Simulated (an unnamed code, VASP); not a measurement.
# CuF2 in two plane-wave programs

Wanted: the spread between two codes on one cell, functional and k mesh. The two relaxations start from unlike cells of this crystal (the structure described is the unnamed code's start), so only their ends are compared.

Main program and level: unnamed code; plane waves, with VASP 6.6.1 beside it; RPBE.

## 1. Set-up

Symmetry: P2_1/c, No. 14, monoclinic system. Conventional cell: a = 3.320 Å, b = 4.540 Å, c = 5.343 Å, α = 90.00°, β = 121.44°, γ = 90.00°. Cu has 6 F at 1.91 to 2.31 Å nearest. Nearest to F lie 3 Cu at 1.91 to 2.31 Å. Farther neighbours and most contacts between anions are not listed.

Structure file:

```cif
data_structure
_symmetry_space_group_name_H-M 'P 1'
_symmetry_Int_Tables_number 1
_cell_length_a 3.3200
_cell_length_b 4.5400
_cell_length_c 5.3433
_cell_angle_alpha 90.000
_cell_angle_beta 121.437
_cell_angle_gamma 90.000
_cell_volume 68.72
loop_
_atom_site_label
_atom_site_type_symbol
_atom_site_fract_x
_atom_site_fract_y
_atom_site_fract_z
_atom_site_occupancy
Cu1 Cu 0.00000 0.00000 0.00000 1
Cu2 Cu 0.00000 0.50000 0.50000 1
F3 F 0.25600 0.30000 0.30000 1
F4 F 0.74400 0.80000 0.20000 1
F5 F 0.74400 0.70000 0.70000 1
F6 F 0.25600 0.20000 0.80000 1
```

## 2. The unnamed code: relaxation of cell and atoms, RPBE

The unnamed code runs on its default PAW (the set named soft_2) files.

The relaxed volume is the usual yardstick between codes: in a stiff, nearly cubic crystal its relative difference is about their pressure difference at one cell divided by the bulk modulus.

The input, input.yaml:

```yaml
crystal:
  lattice:
    - [3.32, 0.0, 0.0]
    - [0.0, 4.54, 0.0]
    - [-2.786868295, 0.0, 4.558933053]
  atoms:
    - { symbol: Cu, position: [0.0, 0.0, 0.0] }
    - { symbol: Cu, position: [0.0, 0.5, 0.5] }
    - { symbol: F, position: [0.256, 0.3, 0.3] }
    - { symbol: F, position: [0.744, 0.8, 0.2] }
    - { symbol: F, position: [0.744, 0.7, 0.7] }
    - { symbol: F, position: [0.256, 0.2, 0.8] }
kpoints:
  mp_grid: { grid: [12, 7, 7] }
scf:
  occupations: { method: fermi_dirac, width: 0.1 }
hamiltonian:
  xc: rpbe
  pseudopotentials: { kind: paw }
output:
  forces: true
  stress: true
relax:
  f_tol: 0.01
  max_steps: 60
  cell: {}
```

Run with:

```bash
$ dft run input.yaml --threads 1 --pin off --max-ram 3584MiB --backend cpu --events-out ev --progress --plain --runs-dir out
```

Numbers of over 12 decimals in the logs are rounded to 6 here.

Log:

```text
Engine: dft, aarch64-unknown-linux-gnu
Pseudopotentials: kind: paw
Pseudopotential: Cu, paw, valence charge 19, recommended cutoff 420 eV (normal), Cu.paw
Pseudopotential: F, paw, valence charge 7, recommended cutoff 420 eV (normal), F.paw
Functional definition: RPBE
  parameter kappa = 0.804
  parameter beta = 0.066725
  exchange = rpbe_x(kappa = kappa, mu = beta*pi^2/3)
  correlation = pbe_c(beta = beta)
Crystal: 6 atoms, lattice volume = 68.716 Å³
Basis set: ecut = 420 eV, 1353 PW (Γ), exchange–correlation on 48×64×72 points (8 copies of the dense FFT grid, shifted against one another)
Bands: 40, of which v1, the nominal top of the filled ones, is band 33 counted from 1 (32 counted from 0)
Symmetry: 4 space group operations
Space group: P21/c (ITA 14), of the structure as read, at distance tolerance 4.1e-5 Å
k-points: 172 of 588
Non-local potential: Cu, projectors of the file, l = 0: 3, l = 1: 2, l = 2: 3, l = 3: 1
Non-local potential: F, projectors of the file, l = 0: 2, l = 1: 2, l = 2: 1
PAW form: soft (Blöchl's): semilocal exchange-correlation on the pseudo side does not see the compensation charge
PAW frozen core: Cu, regenerated for the run's functional, and the local potential with it (the file was generated under x = pbe(κ = 0.804, μ = 0.219515), c = pbe(β = 0.066725))
PAW frozen core: F, regenerated for the run's functional, and the local potential with it (the file was generated under x = pbe(κ = 0.804, μ = 0.219515), c = pbe(β = 0.066725))
PAW one-centre angular grid: Cu, 590 points (default); XC on 64 Gauss nodes
PAW one-centre angular grid: F, 110 points (default); XC on 64 Gauss nodes
Initial density: superposition of atomic densities (neutral atoms: chi_scale 0, normalization atom), corrected by the library's trained network
Initial wavefunctions: pseudopotential atomic-orbital guess
Functional: x = rpbe, c = pbe(β = 0.066725)
SCF iter   1: F=—  HF=-16500.105948 eV  |F-HF|=—  |Δ(HF+E_count)|=         —  Δρ=9.04e-3  dr2=3.37e-2  ethr=1.77e-3  ⟨swp⟩=5.1  Hψ=25984  notcnv=0  defer=65
preconditioner: auto → LDOS  [metal: Δε(μ)=0.003 eV  Ē_g=15.134 eV  σ=0.100 eV  W_gap=0.01  n_scr=22 (ndim 8)  ℏωp=31.7 eV  f_vac=0.178  D(μ)=4.39/eV (n_scr^D=44)  β→1.0]
SCF iter   2: F=—  HF=-16500.118344 eV  |F-HF|=—  |Δ(HF+E_count)|=   1.24e-2  Δρ=1.13e-2  dr2=4.11e-2  ethr=5.10e-5  ⟨swp⟩=2.0  Hψ=14816  notcnv=0  defer=320
SCF iter   3: F=—  HF=-16500.100188 eV  |F-HF|=—  |Δ(HF+E_count)|=   1.82e-2  Δρ=2.47e-3  dr2=2.41e-3  ethr=5.10e-5  ⟨swp⟩=2.0  Hψ=13119  notcnv=0  defer=320
SCF iter   4: F=—  HF=-16500.099491 eV  |F-HF|=—  |Δ(HF+E_count)|=   6.98e-4  Δρ=1.14e-3  dr2=5.90e-4  ethr=3.66e-6  ⟨swp⟩=2.0  Hψ=8128  notcnv=0  defer=320
SCF iter   5: F=—  HF=-16500.099419 eV  |F-HF|=—  |Δ(HF+E_count)|=   7.20e-5  Δρ=7.87e-4  dr2=2.87e-4  ethr=8.94e-7  ⟨swp⟩=1.0  Hψ=6560  notcnv=0  defer=320
SCF iter   6: F=—  HF=-16500.099361 eV  |F-HF|=—  |Δ(HF+E_count)|=   5.75e-5  Δρ=2.90e-4  dr2=3.74e-5  ethr=4.34e-7  ⟨swp⟩=2.0  Hψ=8023  notcnv=0  defer=320
SCF iter   7: F=—  HF=-16500.099410 eV  |F-HF|=—  |Δ(HF+E_count)|=   4.92e-5  Δρ=4.68e-5  dr2=5.71e-7  ethr=5.66e-8  ⟨swp⟩=2.0  Hψ=8149  notcnv=0  defer=320
SCF iter   8: F=-16500.099412 eV  HF=-16500.099412 eV  |F-HF|=2.72e-8  |Δ(HF+E_count)|=   2.02e-6  Δρ=7.60e-6  dr2=1.87e-8  ethr=1.52e-10  ⟨swp⟩=4.1  Hψ=24921  notcnv=0
SCF 1 converged in 8 iterations: F = -16500.099412 eV  dr2 = 1.87e-8
  greatest PAW one-centre occupation: 1.000 electrons in one spin orbital (limit 2), on the Cu atom at site 1 (counted from 0), in its partial waves of l = 0
relax step   1: F+E_penalty+E_count = -16500.09941222 eV  Δ(F+E_penalty+E_count) = +0.000e0 eV  max|allowed force component| = 1.728e-1 eV/Å  Δτ_max = 0.0000 Å  P = +10.576 GPa  Ω = 68.716 Å³  (8 SCF iters, dr2 threshold 1.00e-7 eV, accepted)
[...]
relax step  27: F+E_penalty+E_count = -16500.41008124 eV  Δ(F+E_penalty+E_count) = +2.872e-4 eV  max|allowed force component| = 4.357e-4 eV/Å  Δτ_max = 0.0005 Å  P = +0.001 GPa  Ω = 86.098 Å³  energy of the carried Pulay correction = -2.057e-3 eV  (7 SCF iters, accepted)
[...]
relax step  28: F+E_penalty+E_count = -16500.41226260 eV  Δ(F+E_penalty+E_count) = -2.181e-3 eV  max|allowed force component| = 4.262e-4 eV/Å  Δτ_max = 0.0000 Å  P = +0.013 GPa  Ω = 86.098 Å³  stress off target by 6.27e-2 GPa  SCF on the basis re-selected at this cell (its energy is not comparable with the rows above)  (7 SCF iters)
[...]
relax step  29: F+E_penalty+E_count = -16500.41137827 eV  Δ(F+E_penalty+E_count) = +8.843e-4 eV  max|allowed force component| = 1.549e-4 eV/Å  Δτ_max = 0.0016 Å  P = +0.002 GPa  Ω = 86.365 Å³  energy of the carried Pulay correction = -9.594e-4 eV  (7 SCF iters, dr2 threshold 9.83e-9 eV, accepted)
[...]
relax step  30: F+E_penalty+E_count = -16500.41239142 eV  Δ(F+E_penalty+E_count) = -1.013e-3 eV  max|allowed force component| = 1.559e-4 eV/Å  Δτ_max = 0.0000 Å  P = +0.008 GPa  Ω = 86.365 Å³  stress off target by 3.85e-2 GPa  SCF on the basis re-selected at this cell (its energy is not comparable with the rows above)  (7 SCF iters)
basis re-selected at this cell: Δ(F+E_penalty+E_count) = -1.013e-3 eV, ΔP = +0.005 GPa vs the last step (what re-selecting the basis moved, of the pressure what is left beyond the Pulay correction that the steps carried, after the strain that the cell walked since its last selection, with what the two solves' SCF thresholds leave and, on support functions, any second-order correction that the steps lacked; it is no m [...]
SCF converged after 7 iterations
Free energy (F): -16500.412391 eV
Harris-Foulkes:  -16500.412391 eV  (|F-HF|=6.91e-11)
Internal energy: -16500.292642 eV  (E = F + TS)
E sigma→0 (E₀):  -16500.352517 eV
Entropy (-TS):   -0.119749 eV (-19.958 meV/atom)
Fermi energy:    3.613407 eV
--- Per-component energies (eV) ---
  E_band       = -1339.655187
  E_kinetic    = 1412.496159
  E_local      = -13916.214688  (includes V_loc(G=0)·N_el)
  E_nonlocal   = 1076.653591
  E_hartree    = 5942.177580
  E_xc         = -493.613948
  E_vxc        = -631.083526  (∫ρ·V_xc dr)
  E_paw        = -4145.759220  (= ΣΔE_a)
  E_vpaw       = -1165.870873  (= ΣTr[D̂ρ^β])
  E_aug_tail   = 0.009143  (compensation charges beyond the density's cutoff)
  E_ewald      = -6375.865501
  E_core_change = -0.175759  (= ΣΔE_core)
  E_smearing   = -0.119749  (= −TS)
  E_closure    = 0.000000  (closes the sum)
  Σ components = -16500.412391   (vs F -16500.412391, Δ=0.00e0)
--- Forces (eV/Å), atoms counted from 1 ---
  atom   1  Cu    -0.00000000    -0.00000000     0.00000000
  atom   2  Cu    -0.00000000     0.00000000     0.00000000
  atom   3  F     -0.00015592     0.00011467     0.00001254
  atom   4  F      0.00015592     0.00011467    -0.00001254
  atom   5  F      0.00015592    -0.00011467    -0.00001254
  atom   6  F     -0.00015592    -0.00011467     0.00001254
  max |Σ_I F_I| component: 0.00e0 eV/Å
--- Stress (GPa, compression-positive) ---
        0.025224       0.000000       0.020763
        0.000000      -0.008651       0.000000
        0.020763       0.000000       0.006133
  P = ⅓ Tr σ = 0.0076 GPa (0.076 kbar)
--- Relaxed structure (23 steps of the walk, 23 accepted, 7 SCFs on fresh bases) ---
  F+E_penalty+E_count = -16500.41239142 eV   max|allowed force component| = 1.559e-4 eV/Å   (the final SCF, on the basis selected at the relaxed cell)
  cell:  # Å, volume = 86.3648 Å³
    - [3.775468, 0.0, 0.243582]
    - [0.0, 4.775165, 0.0]
    - [-2.834717, 0.0, 4.607579]
  atoms:
    - { symbol: Cu, position: [-2.305323054400684e-19, 0, -1.7737354572030502e-19] }
    - { symbol: Cu, position: [0.0, 0.500000, 0.5] }
    - { symbol: F, position: [0.195018, 0.284537, 0.287445] }
    - { symbol: F, position: [0.804982, 0.784537, 0.212555] }
    - { symbol: F, position: [0.804982, 0.715463, 0.712555] }
    - { symbol: F, position: [0.195018, 0.215463, 0.787445] }
```

Wall time 14 min (1 thread of Arm Neoverse V1, shared host); peak memory 0.65 GiB.

Reading the cycles: dr2 is the Hartree energy of the density residual (eV), the measure of convergence; HF is the Harris–Foulkes estimate of the energy, which meets the free energy F at convergence.

## 3. VASP: relaxation of cell and atoms, RPBE

Its own start cell and the same functional, mesh and smearing now go to VASP, with its own data sets.

Lines of VASP's logs that name or quote its potential files are left out.

The input, INCAR:

```
SYSTEM = CuF2
PREC = Accurate
ENCUT = 600
EDIFF = 1E-07
NELM = 120
ISMEAR = -1
SIGMA = 0.1
LREAL = .FALSE.
ALGO = Normal
GGA = RP
NBANDS = 31
LASPH = .TRUE.
LORBIT = 11
LWAVE = .FALSE.
LCHARG = .FALSE.
ISIF = 3
IBRION = 2
NSW = 80
EDIFFG = -0.005
GGA_COMPAT = .FALSE.
NELMIN = 4
KPAR = 2
```

The input, POSCAR:

```
CuF2
1.0
    3.5808615098      0.0000000000      0.1306553101
    0.0000000000      4.7760888549      0.0000000000
   -2.8129819608      0.0000000000      4.6538616303
Cu F
2 4
Direct
    0.0000000000      0.0000000000      0.0000000000
    0.0000000921      0.5000000000      0.5000001097
    0.2140469589      0.2884264108      0.2893103409
    0.7859531332      0.7884264108      0.2106897687
    0.7859530411      0.7115735892      0.7106896591
    0.2140465656      0.2115735892      0.7893102313
```

The input, KPOINTS:

```
Automatic mesh
0
Gamma
12 7 7
0 0 0
```

PAW data sets: Cu and F (PBE family, release 64).

Run with:

```bash
$ mpirun -np 2 vasp_std
```

Log:

```text
[banner, memory and clock lines left out]
running    2 mpi-ranks, on    1 nodes
 distrk:  each k-point on    1 cores,    2 groups
 distr:  one band on    1 cores,    1 groups

 POSCAR found type information on POSCAR CuF
 POSCAR found :  2 types and       6 ions
|                                                                             |
|               ----> ADVICE to this user running VASP <----                  |
|                                                                             |
|     You enforced a specific xc type in the INCAR file but a different       |
|     [... a line on the potential file left out ...]
|     I HOPE YOU KNOW WHAT YOU ARE DOING!                                     |
|                                                                             |

 LDA part: xc-table for (Slater+PW92), standard interpolation
 POSCAR, INCAR and KPOINTS ok, starting setup
 FFT: planning ... GRIDC
 FFT: planning ... GRID_SOFT
 FFT: planning ... GRID
 WAVECAR not read
 entering main loop
       N       E                     dE             d eps       ncg     rms          rms(c)
DAV:   1     0.676027970721E+03    0.67603E+03   -0.27013E+04 10728   0.241E+03
DAV:   2     0.744424235461E+02   -0.60159E+03   -0.55410E+03 11801   0.541E+02
DAV:   3    -0.242937362618E+02   -0.98736E+02   -0.95647E+02 13730   0.243E+02
DAV:   4    -0.283136197737E+02   -0.40199E+01   -0.39899E+01 13864   0.512E+01
DAV:   5    -0.283882619736E+02   -0.74642E-01   -0.74577E-01 13012   0.680E+00    0.158E+01
DAV:   6    -0.230762988721E+02    0.53120E+01   -0.39758E+01 14851   0.108E+02    0.925E+00
DAV:   7    -0.218806210768E+02    0.11957E+01   -0.60094E+00 13457   0.110E+02    0.322E+00
DAV:   8    -0.218982441264E+02   -0.17623E-01   -0.13383E+00 16868   0.117E+01    0.148E+00
DAV:   9    -0.218752574929E+02    0.22987E-01   -0.16942E-01 18194   0.956E+00    0.611E-01
DAV:  10    -0.218706861087E+02    0.45714E-02   -0.44872E-02 17520   0.575E+00    0.163E-01
DAV:  11    -0.218721615463E+02   -0.14754E-02   -0.76402E-03 15603   0.721E-01    0.131E-01
DAV:  12    -0.218719443615E+02    0.21718E-03   -0.60310E-04 18378   0.632E-01    0.402E-02
DAV:  13    -0.218719759354E+02   -0.31574E-04   -0.49756E-04 16389   0.281E-01    0.248E-02
DAV:  14    -0.218719723137E+02    0.36217E-05   -0.21545E-05 16326   0.803E-02    0.103E-02
DAV:  15    -0.218719717925E+02    0.52118E-06   -0.76780E-06 16360   0.291E-02    0.159E-03
DAV:  16    -0.218719718604E+02   -0.67910E-07   -0.20952E-07  9457   0.671E-03
   1 F= -.21871972E+02 E0= -.21809121E+02  d E =-.218720E+02
 curvature:   0.00 expect dE= 0.000E+00 dE for cont linesearch  0.000E+00
 trial: gam= 0.00000 g(F)=  0.564E-06 g(S)=  0.539E-04 ort = 0.000E+00 (trialstep = 0.100E+01)
 search vector abs. value=  0.545E-04
 bond charge predicted
       N       E                     dE             d eps       ncg     rms          rms(c)
DAV:   1    -0.218724628903E+02   -0.49110E-03   -0.12033E-02 14704   0.143E+00    0.169E-01
DAV:   2    -0.218720486817E+02    0.41421E-03   -0.17178E-03 14872   0.689E-01    0.454E-02
DAV:   3    -0.218720184893E+02    0.30192E-04   -0.74910E-05 15711   0.227E-01    0.265E-02
DAV:   4    -0.218720092564E+02    0.92329E-05   -0.14201E-05 15911   0.123E-01    0.125E-02
DAV:   5    -0.218720056005E+02    0.36559E-05   -0.78687E-06 15198   0.292E-02    0.303E-03
DAV:   6    -0.218720056027E+02   -0.22546E-08   -0.95601E-07 15088   0.149E-02
   2 F= -.21872006E+02 E0= -.21809248E+02  d E =-.337423E-04
 trial-energy change:   -0.000034  1 .order   -0.000032   -0.000054   -0.000010
 step:   1.1919(harm=  1.2334)  dis= 0.00008  next Energy=   -21.872007 (dE=-0.347E-04)
 reached required accuracy - stopping structural energy minimisation
```

Hardware: 2 MPI ranks of Intel Xeon Platinum 8488C (Sapphire Rapids), shared host.

(Continued in part 2 of 2.)

[Lines on the potential files, build, host, timing and source positions are cut from VASP's logs without a mark.]

[Logs are printed without paths, hosts, clocks, repeated set-up lines and the standing remarks that a program may print on its own settings, such as how far it seeks lower states.]

[Hosts, paths, dates, database ids (printed as entryN), source tags and the programs' standing remarks are cut or masked in the printed files.]

[VASP runs that did not converge can be left out without a line of their own.]
